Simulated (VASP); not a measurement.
# CrCuO2 with PBEsol + U: from relaxation to properties, part 3 of 3

Aim: relax CrCuO2 with PBEsol + U, compute its properties on that cell and hold them against experiment. The start is a cell from a database of measured crystal structures.

VASP 6.6.1, plane waves and PAW; the level of theory is named at each step.

Still holding for the runs below: The magnetic order comes from the search above, where another run lay slightly lower; longer or canted patterns were not tried.

So far, gap on the k-mesh (eV): step 2 (magnetic order: ferromagnetic) 1.95; step 4 (magnetic order: antiferromagnetic, q = (0, 0, 1/2)) 2.20; step 8 (relaxing cell and atoms (PBEsol + U)) 1.98; step 9 (second relaxation) 1.88; step 12 (total and projected DOS (PBEsol + U)) 1.90. The relaxed cell has a = 3.016, c = 16.953 Å (conventional setting).

### 13. Optical spectrum (PBEsol + U) (continued)

Table of imaginary dielectric function by photon energy; read off at these points:

```tsv
photon energy (eV)	xx	zz
0.00	0	0
0.50	0.0327	0.0190
1.00	0.0752	0.0421
1.50	0.149	0.0769
2.00	0.351	0.147
2.50	2.52	0.412
3.00	6.16	3.59
3.50	6.92	4.04
3.88	9.72	5.63
4.00	9.49	6.14
4.29	8.78	7.66
4.50	8.54	6.56
5.00	5.85	4.10
5.50	4.20	3.99
6.00	3.72	5.83
6.33	4.42	6.26
6.50	4.88	6.05
6.81	5.37	4.54
7.00	4.96	3.87
7.50	2.91	4.25
8.00	3.02	3.97
8.31	3.70	4.33
8.50	3.40	3.90
9.00	3.21	3.36
9.50	2.28	2.49
10.00	1.71	2.06
10.50	1.51	2.13
11.00	1.59	2.81
11.50	1.41	2.09
12.00	1.34	1.66
12.50	1.17	1.49
13.00	1.33	1.65
13.50	1.36	1.87
14.00	1.64	1.91
14.50	1.96	1.86
15.00	1.89	1.56
15.50	1.60	1.53
15.94	2.05	1.36
16.00	2.02	1.38
16.50	1.66	1.48
17.00	1.60	1.26
17.50	1.48	1.31
18.00	1.31	1.23
18.50	1.24	1.24
19.00	1.36	1.27
19.50	1.25	1.22
20.00	1.43	1.11
20.50	1.34	1.16
21.00	1.20	1.13
21.50	0.978	1.01
22.00	0.998	0.984
22.50	1.000	0.997
23.00	0.854	1.02
23.50	0.742	0.881
24.00	0.722	1.00
24.50	0.751	0.910
```

Real dielectric function against photon energy:

```tsv
photon energy (eV)	xx	zz
0.0	6.99	5.88
0.5	7.07	5.92
1.0	7.33	6.07
1.5	7.86	6.36
2.0	8.99	6.89
2.5	11.7	8.04
3.0	9.08	9.21
3.5	8.98	7.51
4.0	4.60	6.87
4.5	1.63	2.68
5.0	1.27	3.26
5.5	0.965	4.08
6.0	2.10	3.86
6.5	2.13	1.53
7.0	0.0240	1.10
7.5	0.0285	1.27
8.0	1.06	1.31
8.5	0.368	0.455
9.0	0.142	0.0661
9.5	-0.329	0.192
10.0	0.179	0.335
10.5	0.446	1.12
11.0	0.695	0.691
11.5	0.829	0.222
12.0	0.791	0.302
12.5	0.890	0.594
13.0	1.16	1.27
13.5	1.26	0.858
14.0	1.38	0.647
14.5	1.31	0.681
15.0	0.883	0.517
15.5	0.923	0.447
16.0	0.732	0.624
16.5	0.645	0.567
17.0	0.730	0.618
17.5	0.533	0.597
18.0	0.525	0.623
18.5	0.532	0.620
19.0	0.633	0.554
19.5	0.509	0.517
20.0	0.453	0.464
20.5	0.393	0.643
21.0	0.254	0.469
21.5	0.348	0.478
22.0	0.340	0.562
22.5	0.383	0.506
23.0	0.260	0.438
23.5	0.292	0.529
24.0	0.442	0.384
24.5	0.416	0.323
```

### 14. Zone-centre phonons (PBEsol + U)

Zone-centre modes test whether the atoms sit at a minimum within this cell. IBRION = 6 takes the force constants from differences of forces between displaced cells, so the forces must be tight.

INCAR

```
SYSTEM = CrCuO2
PREC = Accurate
ENCUT = 520
EDIFF = 1E-08
NELM = 100
ISMEAR = 0
SIGMA = 0.05
LREAL = .FALSE.
ALGO = Normal
GGA = PS
NBANDS = 27
ISPIN = 2
MAGMOM = 3.013 0.003 -0.053 -0.053
LDAU = .TRUE.
LDAUTYPE = 2
LDAUL = 2 2 -1
LDAUU = 5 3 0
LDAUJ = 0 0 0
LDAUPRINT = 1
LASPH = .TRUE.
LMAXMIX = 4
LORBIT = 11
LWAVE = .FALSE.
LCHARG = .FALSE.
KPAR = 8
IBRION = 6
NFREE = 2
POTIM = 0.015
ISIF = 2
NSW = 1
```

POSCAR

```
CrCuO2
1.0
    1.5080271680      2.6119796741      0.0000000000
   -1.5080271680      2.6119796741      0.0000000000
    0.0000000000     -1.7413197827      5.6511604282
Cr Cu O
1 1 2
Direct
    0.5000000000      0.5000000000      0.5000000000
    0.0000000000      0.0000000000      0.0000000000
    0.1075055642      0.1075055642      0.3225166926
    0.8924944358      0.8924944358      0.6774833074
```

KPOINTS

```
Automatic mesh
0
Gamma
7 7 7
0 0 0
```

PAW data sets: Cr_pv, Cu and O (PBE family, release 64).

Run with:

```sh
$ mpirun -np 8 vasp_std
```

Run time: 6.5 min. Hardware: 8 MPI ranks of Intel Xeon Platinum 8488C (Sapphire Rapids), shared host; peak memory 5.4 GiB.

The last energy, forces, stress and levels in OUTCAR belong to the last displaced cell, not to the cell of POSCAR.

Numbers from this step:

```yaml
bands: 27
irreducible_k_points: 44
pressure_of_the_cell: 0.05932 GPa
largest_force_of_the_cell: 0.002740 eV/Å
```

Transverse limit, no LO-TO splitting. Modes at Γ, with each element's share of the kinetic energy:

```tsv
mode	frequency (cm⁻¹)	symmetry	Cr %	Cu %	O %
1	-0.1	acoustic	35	43	22
2	-0.1	acoustic	35	43	22
3	-0.1	acoustic	35	43	22
4	140.6	Eu	32	56	11
5	140.6	Eu	32	56	11
6	375.6	A2u	54	46	0
7	446.5	Eg	0	0	100
8	446.5	Eg	0	0	100
9	518.9	Eu	33	0	67
10	518.9	Eu	33	0	67
11	690.7	A2u	11	11	78
12	693.5	A1g	0	0	100
```

Displacements in mode 4 (140.6 cm⁻¹), the largest set to 1:
```
Cr1  0.00  0.83  0.00
Cu2  0.00 -1.00  0.00
O3   0.00  0.64  0.00
O4   0.00  0.64  0.00
```

Displacements in mode 7 (446.5 cm⁻¹), the largest set to 1:
```
Cr1  0.00  0.00  0.00
Cu2  0.00  0.00  0.00
O3   0.00 -1.00  0.00
O4   0.00  1.00  0.00
```

The three acoustic modes lie within 0.1 cm⁻¹ of zero, and all others are real. By the characters of their eigenvectors the optical modes sort into (cm⁻¹) Raman active: Eg 447, A1g 693; infrared active: Eu 141, A2u 376, Eu 519, A2u 691. With a centre of inversion no mode is active in both.

### 15. Outcome

```json
{
 "relaxed volume": "11.13 Å³/atom",
 "relaxed conventional cell a, b, c": "3.016, 3.016, 16.953 Å; angles 90.0, 90.0, 120.0°",
 "space group after relaxing, within 0.02 Å": "R-3m (No. 166)",
 "moment of the cell (11×11×11 mesh)": "3 μB",
 "largest site moment (11×11×11 mesh)": "3.01 μB on Cr1",
 "band gap": "1.86 eV, indirect (least direct gap of that run 2.51 eV)",
 "gap among the points of the DOS mesh alone, an upper bound": "1.90 eV",
 "strongest peak of ε2, mean over directions": "3.95 eV",
 "ε1 at zero frequency, no local fields, mean": "6.62",
 "highest zone-centre mode": "693 cm⁻¹"
}
```

In words: With PBEsol + U, CrCuO2 relaxes to 11.13 Å³/atom in space group R-3m, has an indirect gap of 1.86 eV and keeps moments of up to 3.01 μB (11×11×11 mesh). Against the listed cell the volume lies +2.0 % (a +1.4 %, c -0.9 %). Bands along the symmetry lines (PBEsol + U), spin up: The path shows an indirect gap of 2.02 eV (valence top at B1, conduction bottom between P1 and Z). The least direct gap is 2.63 eV. Bands along the symmetry lines (PBEsol + U), spin down: On this path the gap is indirect, 2.67 eV, with the valence top at L and the conduction bottom at Γ. The least direct gap is 2.85 eV. Zone-centre phonons (PBEsol + U): The highest mode in this list at Γ, 693.5 cm⁻¹, is mostly motion of O (100 % of the kinetic energy). Semilocal functionals usually underestimate gaps. Only a few collinear orders were tried, on the cell as listed. The runs after the search are ferromagnetic, while the crystal orders antiferromagnetically, so what depends on the order belongs to another state. Modes at Γ alone can't show that the crystal is stable at other wave vectors, and the LO-TO splitting is not included. No search among competing phases was made, and a listed structure need not be the one stable at ambient conditions. All values are for a static lattice at zero temperature.

Calculation against experiment:

| quantity | measured | PBEsol, DFT+U |
| --- | --- | --- |
| lattice constant a (Å) | 2.976 | 3.016 (+1.3 %) |
| lattice constant c (Å) | 17.11 | 16.953 (-0.9 %) |

Measured values from arxiv:1109.1747 (2011).

**Verdict.** The lattice constant a is off by +1.3 %. The lattice constant c is off by -0.9 %. The sample is antiferromagnetic and the order used is not, so the match is not graded. Zero-point motion and thermal expansion (measured at up to 300 K) are not in the computed lattice constants.

[Lines on the potential files, build, host, timing and source positions are cut from VASP's logs without a mark.]

[Logs are printed without paths, hosts, clocks, repeated set-up lines and the standing remarks that a program may print on its own settings, such as how far it seeks lower states.]

[Hosts, paths, dates, database ids (printed as entryN), source tags and the programs' standing remarks are cut or masked in the printed files.]

[A measured line is paired with the nearest computed mode of its activity, which favours agreement.]

[In band tables of VASP the shares of atoms and orbitals are scaled to a sum of 1 inside the atoms' spheres.]
